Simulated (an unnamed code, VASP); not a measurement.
**BaTiO3: VASP beside the unnamed code**

Wanted: the spread between two codes on one cell, functional and k mesh. The cell is taken from a series of runs on this material, whose earlier steps may have relaxed, scaled, displaced or heated it; both programs get it as it stands.

Program: the unnamed code. Level of theory: plane waves, with VASP 6.6.1 beside it; HSE06, spin-orbit coupling. Results are calculated unless marked as measured.

In doubt: the elements are of a kind flagged for part-filled d or f shells, though by formal charges that shell is empty here, so the flag may not apply.

## 1. Set-up

It takes space group P4mm (No. 99, tetragonal). Conventional cell: a = 4.000 Å, b = 4.000 Å, c = 4.018 Å, α = 90.00°, β = 90.00°, γ = 90.00°. Nearest to Ba lie 12 O at 2.79 to 2.88 Å. Nearest to Ti lie 6 O at 1.89 to 2.13 Å. Nearest to O lie 2 Ti at 1.89 to 2.13 Å and 4 Ba at 2.83 Å. Nearest to O lie 2 Ti at 2.00 Å and 4 Ba at 2.79 to 2.88 Å. Farther neighbours and most contacts between anions are not listed.

## 2. VASP: single point, HSE06, spin-orbit coupling

A single point takes one fixed geometry, so differences don't come from the geometry; what else differs is listed under the comparison.

Lines of VASP's logs that name or quote its potential files are left out.

The run reads the wave functions of an earlier VASP run, which isn't shown here.

File INCAR:

```
SYSTEM = BaTiO3
PREC = Accurate
ENCUT = 520
EDIFF = 1E-06
NELM = 100
ISMEAR = 0
SIGMA = 0.01
LREAL = .FALSE.
ALGO = Normal
LHFCALC = .TRUE.
AEXX = 0.25
GGA = PE
HFSCREEN = 0.208
LASPH = .TRUE.
LNONCOLLINEAR = .TRUE.
MAGMOM = 0 0 0 0 0 0 0 0 0 0 0 0 0 0 0
NBANDS = 52
GGA_COMPAT = .FALSE.
LSORBIT = .TRUE.
LMAXMIX = 4
PRECFOCK = Fast
LORBIT = 11
LWAVE = .FALSE.
LCHARG = .FALSE.
KPAR = 8
NCORE = 2
ISIF = 2
```

File POSCAR:

```
BaTiO3
1.0
    3.9998000000      0.0000000000      0.0000000000
    0.0000000000      3.9998000000      0.0000000000
    0.0000000000      0.0000000000      4.0180000000
Ba Ti O
1 1 3
Direct
    0.0000000000      0.0000000000      0.0000000000
    0.5000000000      0.5000000000      0.4900000000
    0.5000000000      0.5000000000      0.0190000000
    0.5000000000      0.0000000000      0.5170000000
    0.0000000000      0.5000000000      0.5170000000
```

File KPOINTS:

```
Automatic mesh
0
Gamma
4 4 4
0 0 0
```

PAW data sets: Ba_sv, Ti_sv and O (PBE family, release 64).

The run is started by

```
mpirun -np 16 vasp_ncl
```

Numbers of over 12 decimals in the logs are rounded to 6 here.

The program printed:

```text
[banner, memory and clock lines left out]
running   16 mpi-ranks, on    1 nodes
 distrk:  each k-point on    2 cores,    8 groups
 distr:  one band on    2 cores,    1 groups

 POSCAR found type information on POSCAR BaTiO
 POSCAR found :  3 types and       5 ions
 LDA part: xc-table for (Slater+PW92), standard interpolation
 found WAVECAR, reading the header
 POSCAR, INCAR and KPOINTS ok, starting setup
 FFT: planning ... GRIDC
 FFT: planning ... GRID_SOFT
 FFT: planning ... GRID
 reading WAVECAR
 the WAVECAR file was read successfully
 initial charge from wavefunction
 entering main loop
       N       E                     dE             d eps       ncg     rms          rms(c)
DAV:   1    -0.487681489511E+02   -0.48768E+02   -0.10249E+00  2904   0.124E+01    0.349E+00
DAV:   2    -0.485715194716E+02    0.19663E+00   -0.43389E-01  3220   0.983E+00    0.779E-01
DAV:   3    -0.485985319577E+02   -0.27012E-01   -0.55014E-02  3416   0.179E+00    0.784E-01
DAV:   4    -0.485922280063E+02    0.63040E-02   -0.22907E-02  3212   0.173E+00    0.376E-01
DAV:   5    -0.485931141370E+02   -0.88613E-03   -0.22247E-03  2876   0.372E-01    0.201E-01
DAV:   6    -0.485928819983E+02    0.23214E-03   -0.52639E-04  3540   0.276E-01    0.113E-01
DAV:   7    -0.485929034937E+02   -0.21495E-04   -0.19198E-04  3156   0.144E-01    0.757E-02
DAV:   8    -0.485929058932E+02   -0.23995E-05   -0.36218E-05  3540   0.752E-02    0.466E-02
DAV:   9    -0.485929096627E+02   -0.37695E-05   -0.70141E-06  3064   0.266E-02    0.259E-02
DAV:  10    -0.485929118984E+02   -0.22357E-05   -0.31590E-06  2864   0.138E-02    0.158E-02
DAV:  11    -0.485929131562E+02   -0.12578E-05   -0.74710E-07  1840   0.841E-03    0.100E-02
DAV:  12    -0.485929138189E+02   -0.66274E-06   -0.41729E-07  1496   0.546E-03
   1 F= -.48592914E+02 E0= -.48592914E+02  d E =-.338745E-65  mag=    -0.0000    -0.0000    -0.0000
```

Hardware: 16 MPI ranks of Intel Xeon 6975P-C (Granite Rapids), shared host.

From OUTCAR (step 2):

```text
ion  position               nearest neighbor table
   1  0.000  0.000  0.000-   4 2.79   5 2.79   5 2.79   4 2.79   3 2.83   3 2.83   3 2.83   3 2.83
                             4 2.88   5 2.88   5 2.88   4 2.88   2 3.45   2 3.45   2 3.45   2 3.45
   2  0.500  0.500  0.490-   3 1.89   4 2.00   5 2.00   4 2.00   5 2.00   3 2.13   1 3.45   1 3.45
                             1 3.45   1 3.45   1 3.49   1 3.49   1 3.49   1 3.49
   3  0.500  0.500  0.019-   2 1.89   2 2.13   1 2.83   1 2.83   1 2.83   1 2.83
   4  0.500  0.000  0.517-   2 2.00   2 2.00   1 2.79   1 2.79   1 2.88   1 2.88
   5  0.000  0.500  0.517-   2 2.00   2 2.00   1 2.79   1 2.79   1 2.88   1 2.88

  LATTYP: Found a simple tetragonal cell.
 ALAT       =     3.9998000000
 C/A-ratio  =     1.0045502275

 Subroutine GETGRP returns: Found  8 space group operations
 (whereof  8 operations were pure point group operations)

The static configuration has the point symmetry C_4v.

 Found     24 irreducible k-points:

   k-points           NKPTS =     24   k-points in BZ     NKDIM =     64   number of bands    NBANDS=     52

   dimension x,y,z NGX =    30 NGY =   30 NGZ =   30
   dimension x,y,z NGXF=    60 NGYF=   60 NGZF=   60

   ENCUT  =  520.0 eV  38.22 Ry    6.18 a.u.   7.44  7.44  7.47*2*pi/ulx,y,z

   NELECT =      40.0000    total number of electrons

 k-points in reciprocal lattice and weights: Automatic mesh
   0.00000000  0.00000000  0.00000000       0.016
   0.25000000  0.00000000  0.00000000       0.062
   0.50000000  0.00000000  0.00000000       0.031
   0.25000000  0.25000000  0.00000000       0.062
   0.50000000  0.25000000  0.00000000       0.062
   0.50000000  0.50000000  0.00000000       0.016
   0.00000000  0.00000000  0.25000000       0.016
   0.00000000  0.00000000 -0.25000000       0.016
   0.25000000  0.00000000  0.25000000       0.062
[...]
0.50000000  0.25000000  0.50000000       0.062
   0.50000000  0.50000000  0.50000000       0.016

  exchange ACFDT corr.  =         0.00000000  see jH, gK, PRB 81, 115126

 average (electrostatic) potential at core
       1 -29.3094       2 -72.2998       3 -63.5025       4 -63.3715       5 -63.3715

 E-fermi :   2.9368

 k-point     1 :       0.0000    0.0000    0.0000
  band No.  band energies     occupation
    ...
     36       2.4353      1.00000
     37       2.5875      1.00000
     38       2.5875      1.00000
     39       2.6111      1.00000
     40       2.6111      1.00000
     41       5.9885      0.00000
     42       5.9885      0.00000
     43       6.1820      0.00000
     44       6.1820      0.00000
     45       6.2080      0.00000
    ...

 k-point     2 :       0.2500    0.0000    0.0000
  band No.  band energies     occupation
    ...
     36       1.5149      1.00000
     37       2.1236      1.00000
     38       2.1378      1.00000
     39       2.2351      1.00000
     40       2.2483      1.00000
     41       6.2640      0.00000
     42       6.2672      0.00000
     43       6.9872      0.00000
     44       7.0002      0.00000
     45       7.0159      0.00000
    ...

 k-point     3 :       0.5000    0.0000    0.0000
  band No.  band energies     occupation
    ...
     36       1.0272      1.00000
     37       1.8174      1.00000
     38       1.8174      1.00000
     39       1.9128      1.00000
     40       1.9128      1.00000
     41       6.3515      0.00000
     42       6.3515      0.00000
     43       7.8734      0.00000
     44       7.8734      0.00000
     45       7.9108      0.00000
    ...

  Total       -0.6370326     -0.6370326     -0.3190888      0.0000000     -0.0000000      0.0000000
  in kB      -15.8776322    -15.8776322     -7.9530858      0.0000000     -0.0000000      0.0000000
  external PRESSURE =     -13.2361167 kB  Pullay stress =       0.0000000 kB

  energy-cutoff  :      520.00
  volume of cell :       64.28
      direct lattice vectors                 reciprocal lattice vectors
     3.999800000  0.000000000  0.000000000     0.250012501  0.000000000  0.000000000
     0.000000000  3.999800000  0.000000000     0.000000000  0.250012501  0.000000000
     0.000000000  0.000000000  4.018000000     0.000000000  0.000000000  0.248880040

 POSITION                                       TOTAL-FORCE (eV/Angst)
 -----------------------------------------------------------------------------------
      0.00000      0.00000      0.00000         0.000000     -0.000000      0.065644
      1.99990      1.99990      1.96882        -0.000000      0.000000     -0.324035
      1.99990      1.99990      0.07634         0.000000      0.000000      0.551540
      1.99990      0.00000      2.07731        -0.000000     -0.000000     -0.146574
      0.00000      1.99990      2.07731         0.000000      0.000000     -0.146574
 -----------------------------------------------------------------------------------
    total drift:                               -0.000001     -0.000001     -0.009712

  FREE ENERGIE OF THE ION-ELECTRON SYSTEM (eV)
  ---------------------------------------------------
  free  energy   TOTEN  =       -48.5929138189 eV

  energy  without entropy=      -48.5929138189  energy(sigma->0) =      -48.59291382

 Spin-Orbit-Coupling matrix elements
 Ion:    1  E_soc:     -0.3782516
 Ion:    2  E_soc:     -0.0095736
 Ion:    3  E_soc:     -0.0002590
 Ion:    4  E_soc:     -0.0002582
 Ion:    5  E_soc:     -0.0002582

 total charge
# of ion       s       p       d       tot
------------------------------------------
    1        2.005   5.657   0.295   7.957
    2        2.215   6.286   1.571  10.072
    3        1.568   3.505   0.000   5.074
    4        1.565   3.506   0.000   5.071
    5        1.565   3.506   0.000   5.071
--------------------------------------------------
tot          8.919  22.460   1.866  33.245

 magnetization (x)
# of ion       s       p       d       tot
------------------------------------------
    1        0.000   0.000   0.000   0.000
    2        0.000   0.000  -0.000  -0.000
    3        0.000   0.000   0.000   0.000
    4        0.000   0.000   0.000   0.000
    5        0.000   0.000   0.000   0.000
--------------------------------------------------
tot          0.000   0.000  -0.000  -0.000

 magnetization (y)
# of ion       s       p       d       tot
------------------------------------------
    1        0.000  -0.000   0.000  -0.000
    2        0.000   0.000   0.000   0.000
    3       -0.000   0.000   0.000  -0.000
    4        0.000   0.000   0.000   0.000
    5        0.000   0.000   0.000   0.000
--------------------------------------------------
tot         -0.000  -0.000   0.000  -0.000

 magnetization (z)
# of ion       s       p       d       tot
------------------------------------------
    1        0.000   0.000   0.000   0.000
    2        0.000   0.000   0.000   0.000
    3       -0.000   0.000   0.000   0.000
    4        0.000   0.000   0.000   0.000
    5        0.000   0.000   0.000   0.000
--------------------------------------------------
tot          0.000   0.000   0.000   0.000

[... 3 further parts left out ...]
```

Harder data sets than Ba_sv exist (the GW ones), and pressures, volumes and forces can shift noticeably with them.

(Continued in part 2 of 2.)

[Lines on the potential files, build, host, timing and source positions are cut from VASP's logs without a mark.]

[Logs are printed without paths, hosts, clocks, repeated set-up lines and the standing remarks that a program may print on its own settings, such as how far it seeks lower states.]

[Hosts, paths, dates, database ids (printed as entryN), source tags and the programs' standing remarks are cut or masked in the printed files.]

[VASP runs that did not converge can be left out without a line of their own.]
